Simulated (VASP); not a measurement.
# KZrO3 (Pm-3m) in VASP: a series of runs

Aim: see how the results for KZrO3 move with the level of theory and the settings. Levels: BLYP, PBEsol, LDA. Tasks: single point.

Program: VASP 6.6.1. These are calculated values, not measurements. Logs are shortened: lines on timing, memory, paths and dates and some standing lists are left out, and cuts for length are marked.

## Step 1: The cell of the first run

Symmetry: Pm-3m, No. 221, cubic system. The conventional cell has a = 4.238 Å, b = 4.238 Å, c = 4.238 Å, α = 90.00°, β = 90.00°, γ = 90.00°. Within 3.9 Å of K (site symmetry m-3m) lie 12 O at 3.00 Å and 8 Zr at 3.67 Å. Within 2.8 Å of Zr (site symmetry m-3m) lie 6 O at 2.12 Å. O (site symmetry 4/mmm) has 2 Zr at 2.12 Å within 2.8 Å.

## Step 2: Single point, BLYP

INCAR reads:

```
SYSTEM = KZrO3
PREC = Accurate ; ENCUT = 600
EDIFF = 1E-6 ; ISMEAR = -1
SIGMA = 0.1 ; LREAL = .False.
LASPH = .True. ; NELM = 120
ALGO = Normal ; ISIF = 2
LWAVE = .False. ; LCHARG = .False.
GGA = B5 ; ALDAX = 1.0
AGGAX = 1.0 ; AGGAC = 1.0
ALDAC = 0.0 ; NBANDS = 28
GGA_COMPAT = .False.
```

KPOINTS reads:

```
regular mesh
0
Gamma
  5 5 5
  0 0 0
```

POSCAR reads:

```
KZrO3
1.0
    4.2382850000      0.0000000000      0.0000000000
    0.0000000000      4.2382850000      0.0000000000
    0.0000000000      0.0000000000      4.2382850000
K Zr O
1 1 3
Direct
    0.0000000000      0.0000000000      0.0000000000
    0.5000000000      0.5000000000      0.5000000000
    0.5000000000      0.5000000000      0.0000000000
    0.0000000000      0.5000000000      0.5000000000
    0.5000000000      0.0000000000      0.5000000000
```

Potentials or basis: VASP PAW PBE potentials, release 64 (K_sv, Zr_sv, O).

The run is started by

```
cat potpaw_PBE.64/K_sv/POTCAR potpaw_PBE.64/Zr_sv/POTCAR potpaw_PBE.64/O/POTCAR > POTCAR
mpirun -np 1 vasp_std > vasp.out
```

OUTCAR:

```text
SYSTEM = KZrO3
   PREC = Accurate
   ENCUT = 600
   EDIFF = 1E-6
   ISMEAR = -1
   LREAL = .False.
   LASPH = .True.
   NELM = 120
   ISIF = 2
   GGA = B5

 ion  position               nearest neighbor table
   1  0.000  0.000  0.000-   2 3.67   2 3.67   2 3.67   2 3.67   2 3.67   2 3.67   2 3.67   2 3.67

   2  0.500  0.500  0.500-   3 2.12   4 2.12   5 2.12   3 2.12   5 2.12   4 2.12   1 3.67   1 3.67
                             1 3.67   1 3.67   1 3.67   1 3.67   1 3.67   1 3.67
   3  0.500  0.500  0.000-   2 2.12   2 2.12
   4  0.000  0.500  0.500-   2 2.12   2 2.12
   5  0.500  0.000  0.500-   2 2.12   2 2.12

  LATTYP: Found a simple cubic cell.
 ALAT       =     4.2382850000

  Lattice vectors:

 A1 = (   4.2382850000,   0.0000000000,   0.0000000000)
 A2 = (   0.0000000000,   4.2382850000,   0.0000000000)
 A3 = (   0.0000000000,   0.0000000000,   4.2382850000)

Analysis of symmetry for initial positions (statically):
=====================================================================
 Subroutine PRICEL returns:
 Original cell was already a primitive cell.

 Routine SETGRP: Setting up the symmetry group for a
 simple cubic supercell.

 Subroutine GETGRP returns: Found 48 space group operations
 (whereof 48 operations were pure point group operations)
 out of a pool of 48 trial point group operations.

The static configuration has the point symmetry O_h .

Analysis of symmetry for dynamics (positions and initial velocities):
=====================================================================
 Subroutine PRICEL returns:
 Original cell was already a primitive cell.

 Routine SETGRP: Setting up the symmetry group for a
 simple cubic supercell.

 Subroutine GETGRP returns: Found 48 space group operations
 (whereof 48 operations were pure point group operations)
 out of a pool of 48 trial point group operations.

The dynamic configuration has the point symmetry O_h .

 Subroutine INISYM returns: Found 48 space group operations
 (whereof 48 operations are pure point group operations),
 and found     1 'primitive' translations

----------------------------------------------------------------------------------------

                                     Primitive cell

  volume of cell :      76.1326

  direct lattice vectors                    reciprocal lattice vectors
     4.238285000  0.000000000  0.000000000     0.235944492  0.000000000  0.000000000
     0.000000000  4.238285000  0.000000000     0.000000000  0.235944492  0.000000000
     0.000000000  0.000000000  4.238285000     0.000000000  0.000000000  0.235944492

  length of vectors
     4.238285000  4.238285000  4.238285000     0.235944492  0.235944492  0.235944492

  position of ions in fractional coordinates (direct lattice)
     0.000000000  0.000000000  0.000000000
     0.500000000  0.500000000  0.500000000
     0.500000000  0.500000000  0.000000000
     0.000000000  0.500000000  0.500000000
     0.500000000  0.000000000  0.500000000

  ion indices of the primitive-cell ions
   primitive index   ion index
                 1           1
                 2           2
                 3           3
                 4           4
                 5           5

----------------------------------------------------------------------------------------

 KPOINTS: regular mesh

Automatic generation of k-mesh.
 Grid dimensions read from file:
 generate k-points for:    5    5    5

 Generating k-lattice:

  Cartesian coordinates                     Fractional coordinates (reciprocal lattice)
     0.047188898  0.000000000  0.000000000     0.200000000  0.000000000  0.000000000
     0.000000000  0.047188898  0.000000000     0.000000000  0.200000000  0.000000000
     0.000000000  0.000000000  0.047188898     0.000000000  0.000000000  0.200000000

  Length of vectors
     0.047188898  0.047188898  0.047188898

  Shift w.r.t. Gamma in fractional coordinates (k-lattice)
     0.000000000  0.000000000  0.000000000

 Subroutine IBZKPT returns following result:
 ===========================================

 Found     10 irreducible k-points:

 Following reciprocal coordinates:
            Coordinates               Weight
  0.000000  0.000000  0.000000      1.000000
  0.200000  0.000000  0.000000      6.000000
  0.400000  0.000000  0.000000      6.000000
  0.200000  0.200000  0.000000     12.000000
  0.400000  0.200000  0.000000     24.000000
  0.400000  0.400000  0.000000     12.000000
  0.200000  0.200000  0.200000      8.000000
  0.400000  0.200000  0.200000     24.000000
  0.400000  0.400000  0.200000     24.000000
  0.400000  0.400000  0.400000      8.000000
   k-points           NKPTS =     10   k-points in BZ     NKDIM =     10   number of bands    NBANDS=     28
   number of dos      NEDOS =    301   number of ions     NIONS =      5
   total plane-waves  NPLWV =  46656
   dimension x,y,z NGX =    36 NGY =   36 NGZ =   36
   dimension x,y,z NGXF=    72 NGYF=   72 NGZF=   72
   ions per type =               1   1   3
   NGX,Y,Z   is equivalent  to a cutoff of  14.12, 14.12, 14.12 a.u.
   NGXF,Y,Z  is equivalent  to a cutoff of  28.24, 28.24, 28.24 a.u.
 SYSTEM =  KZrO3
   PREC   = accura    normal or accurate (medium, high low for compatibility)
   ISTART =      0    job   : 0-new  1-cont  2-samecut
   ICHARG =      2    charge: 1-file 2-atom 10-const
   ISPIN  =      1    spin polarized calculation?
   LNONCOLLINEAR =      F non collinear calculations
   LSORBIT =      F    spin-orbit coupling
   LASPH  =      T    aspherical Exc in radial PAW
   ENCUT  =  600.0 eV  44.10 Ry    6.64 a.u.   8.46  8.46  8.46*2*pi/ulx,y,z
   NELM   =    120;   NELMIN=  2; NELMDL= -5     # of ELM steps
   EDIFF  = 0.1E-05   stopping-criterion for ELM
   LREAL  =      F    real-space projection
[... 7 lines left out ...]
   TEBEG  =    0.0;   TEEND  =   0.0 temperature during run
   PSTRESS=    0.0 pullay stress
   NELECT =      39.0000    total number of electrons
   NUPDOWN=      -1.0000    fix difference up-down
   EMIN   =  10.00;   EMAX   =-10.00  energy-range for DOS
   EFERMI =   0.00;   METHOD = LEGACY
   ISMEAR =    -1;   SIGMA  =   0.10  broadening in eV -4-tet -1-fermi 0-gaus
   EFERMI_NEDOS =   21; number of points for ismear=-14 and -15
   IALGO  =     38    algorithm
   IMIX   =      4    mixing-type and parameters
     AMIX     =   0.40;   BMIX     =  1.00
     AMIX_MAG =   1.60;   BMIX_MAG =  1.00
  volume/ion in A,a.u.               =      15.23       102.75
  Fermi-wavevector in a.u.,A,eV,Ry     =   1.309904  2.475360 23.345544  1.715849
  Thomas-Fermi vector in A             =   2.440471
   LORBIT       =      0    0 simple, 1 ext, 2 COOP (PROOUT), +10 PAW based schemes
   GGA     = B5    functional components
   LHFCALC =     F    Hartree Fock is set to
   AEXX    =    0.0000 exact exchange contribution
   IVDW    =     0    specifies the selected vdW correction
   LEPSILON=     F    determine dielectric tensor
   LRPA    =     F    only Hartree local field effects (RPA)
 non-spin polarized calculation
  energy-cutoff  :      600.00
  volume of cell :       76.13
 maximum number of plane-waves:      2558
 NGX is ok and might be reduce to    36
   NGX = 17   NGY = 17   NGZ = 17

 number of electron      39.0000021 magnetization

 Free energy of the ion-electron system (eV)
  ---------------------------------------------------
  ext. energy  EPLUGINS =         0.00000000
  ---------------------------------------------------
  free energy    TOTEN  =       -35.37133495 eV

  energy without entropy =      -35.25397850  energy(sigma->0) =      -35.31265673

 E-fermi :   1.8313     XC(G=0):  -9.4838

 val. band max:        1.6763439398   @ k =   0.0000   0.0000   0.0000
 cond. band min:       1.9689081556   @ k =   0.4000   0.4000   0.4000
 fundamental gap:      0.2925642157
 Fermi energy:         1.8313405087

 k-point     1 :       0.0000    0.0000    0.0000
  band No.  band energies     occupation
      1     -45.0699      2.00000
      2     -25.4593      2.00000
      3     -23.2256      2.00000
      4     -23.2256      2.00000
      5     -23.2256      2.00000
      6     -14.2150      2.00000
[... 20 lines left out ...]
     27      10.2216      0.00000
     28      10.2216      0.00000

 k-point     2 :       0.2000    0.0000    0.0000
  band No.  band energies     occupation
      1     -45.0689      2.00000
      2     -25.4576      2.00000
      3     -23.2962      2.00000
      4     -23.2239      2.00000
      5     -23.2239      2.00000
      6     -14.1631      2.00000
[... 20 lines left out ...]
     27      10.5336      0.00000
     28      10.7743      0.00000

 k-point     3 :       0.4000    0.0000    0.0000
  band No.  band energies     occupation
      1     -45.0675      2.00000
      2     -25.4550      2.00000
      3     -23.4057      2.00000
      4     -23.2211      2.00000
      5     -23.2211      2.00000
      6     -14.1657      2.00000
[... 20 lines left out ...]
     27      11.1118      0.00000
     28      12.2380      0.00000

 k-point     4 :       0.2000    0.2000    0.0000
  band No.  band energies     occupation
      1     -45.0680      2.00000
      2     -25.4553      2.00000
      3     -23.2961      2.00000
      4     -23.2943      2.00000
      5     -23.2222      2.00000
      6     -14.0768      2.00000
[... 20 lines left out ...]
     27      10.8625      0.00000
     28      11.1605      0.00000

 k-point     5 :       0.4000    0.2000    0.0000
  band No.  band energies     occupation
      1     -45.0665      2.00000
      2     -25.4515      2.00000
      3     -23.4057      2.00000
      4     -23.2935      2.00000
      5     -23.2195      2.00000
      6     -14.0549      2.00000
[... 20 lines left out ...]
     27      11.4111      0.00000
     28      12.3833      0.00000

 k-point     6 :       0.4000    0.4000    0.0000
  band No.  band energies     occupation
      1     -45.0651      2.00000
      2     -25.4460      2.00000
      3     -23.4060      2.00000
      4     -23.4053      2.00000
      5     -23.2168      2.00000
      6     -13.9990      2.00000
[... 20 lines left out ...]
     27      12.3235      0.00000
     28      12.4205      0.00000

 k-point     7 :       0.2000    0.2000    0.2000
  band No.  band energies     occupation
      1     -45.0671      2.00000
      2     -25.4527      2.00000
      3     -23.2942      2.00000
      4     -23.2942      2.00000
      5     -23.2931      2.00000
      6     -13.8752      2.00000
[... 20 lines left out ...]
     27      11.2914      0.00000
     28      11.2914      0.00000

 k-point     8 :       0.4000    0.2000    0.2000
  band No.  band energies     occupation
      1     -45.0656      2.00000
      2     -25.4485      2.00000
      3     -23.4050      2.00000
      4     -23.2921      2.00000
      5     -23.2913      2.00000
      6     -13.8117      2.00000
[... 20 lines left out ...]
     27      11.6740      0.00000
     28      12.2821      0.00000

 k-point     9 :       0.4000    0.4000    0.2000
  band No.  band energies     occupation
      1     -45.0642      2.00000
      2     -25.4436      2.00000
      3     -23.4039      2.00000
      4     -23.4036      2.00000
      5     -23.2889      2.00000
      6     -13.6992      2.00000
[... 20 lines left out ...]
     27      11.8913      0.00000
     28      12.3282      0.00000

 k-point    10 :       0.4000    0.4000    0.4000
  band No.  band energies     occupation
      1     -45.0627      2.00000
      2     -25.4396      2.00000
      3     -23.4011      2.00000
      4     -23.4006      2.00000
      5     -23.4006      2.00000
      6     -13.2036      2.00000
[... 20 lines left out ...]
     27      12.3799      0.00000
     28      13.1797      0.00000

------------------------ aborting loop because EDIFF is reached ----------------------------------------

  FORCE on cell =-STRESS in cart. coord.  units (eV):
  Direction    XX          YY          ZZ          XY          YZ          ZX
  --------------------------------------------------------------------------------------
  -------------------------------------------------------------------------------------
  Total        0.5719595      0.5719595      0.5719595      0.0000000      0.0000000      0.0000000
  in kB       12.0366432     12.0366432     12.0366432      0.0000000      0.0000000      0.0000000
  external PRESSURE =      12.0366432 kB  Pullay stress =       0.0000000 kB

 VOLUME and BASIS-vectors are now :
 -----------------------------------------------------------------------------
  energy-cutoff  :      600.00
  volume of cell :       76.13
      direct lattice vectors                 reciprocal lattice vectors
     4.238285000  0.000000000  0.000000000     0.235944492  0.000000000  0.000000000
     0.000000000  4.238285000  0.000000000     0.000000000  0.235944492  0.000000000
     0.000000000  0.000000000  4.238285000     0.000000000  0.000000000  0.235944492

 POSITION                                       TOTAL-FORCE (eV/Angst)
 -----------------------------------------------------------------------------------
      0.00000      0.00000      0.00000         0.000000      0.000000      0.000000
      2.11914      2.11914      2.11914         0.000000      0.000000      0.000000
      2.11914      2.11914      0.00000         0.000000      0.000000      0.000000
      0.00000      2.11914      2.11914         0.000000      0.000000      0.000000
      2.11914      0.00000      2.11914         0.000000      0.000000      0.000000
 -----------------------------------------------------------------------------------
    total drift:                                0.000000      0.000000      0.000000

  FREE ENERGIE OF THE ION-ELECTRON SYSTEM (eV)
  ---------------------------------------------------
  free  energy   TOTEN  =       -35.3713349550 eV

  energy  without entropy=      -35.2539784956  energy(sigma->0) =      -35.31265673
```

Wall time 50 s (1 thread of Intel Xeon Platinum 8488C (Sapphire Rapids), shared host); peak memory 0.2 GiB.

Results:

```yaml
Free_energy: -35.3713 eV
Pressure: 1.2 GPa
Band_gap_on_the_k_mesh: zero (an odd number of electrons rules out a gap without spin polarisation)
```

Caveat: the PAW data sets were made with another functional, which shifts forces and pressure a little; an odd number of electrons without spin polarisation forces a metal; a magnetic or distorted state may lie lower.

## Step 3: Single point, PBEsol

INCAR reads:

```
SYSTEM = KZrO3
  ALGO = Normal
  EDIFF = 1E-6
  ENCUT = 600
  GGA = PS
  GGA_COMPAT = .FALSE.
  ISIF = 2
  ISMEAR = -1
  LASPH = .TRUE.
  LCHARG = .FALSE.
  LREAL = .FALSE.
  LWAVE = .FALSE.
  NBANDS = 28
  NELM = 120
  PREC = Accurate
  SIGMA = 0.1
```

KPOINTS reads:

```
k-points
0
G
  5 5 5
  0 0 0
```

POSCAR is that of step 2.

Potentials or basis: VASP PAW PBE potentials, release 64 (K_sv, Zr_sv, O).

The run is started by

```
cat potpaw_PBE.64/K_sv/POTCAR potpaw_PBE.64/Zr_sv/POTCAR potpaw_PBE.64/O/POTCAR > POTCAR
mpirun -np 1 vasp_std > vasp.out
```

It took 25 s on 1 thread of Intel Xeon Platinum 8488C (Sapphire Rapids), shared host; peak memory 0.21 GiB.

It converged, with:

```
Free energy            : -38.1753 eV
Pressure               : -6.1 GPa
Band gap on the k mesh : zero (an odd number of electrons rules out a gap without spin polarisation)
```

Levels at points of the mesh, in eV from the Fermi level:
| k point | band 17 | band 18 | band 19 | band 20 | band 21 | band 22 | band 23 | band 24 |
| --- | --- | --- | --- | --- | --- | --- | --- | --- |
| (0.00, 0.00, 0.00) | -0.53 | -0.14 | -0.14 | -0.14 | 3.89 | 3.89 | 3.89 | 5.90 |

Caveat: the cell stands under tension; the PAW data sets were made with another functional, which shifts forces and pressure a little; an odd number of electrons without spin polarisation forces a metal; a magnetic or distorted state may lie lower.

(Part 1 of 2 ends here.)
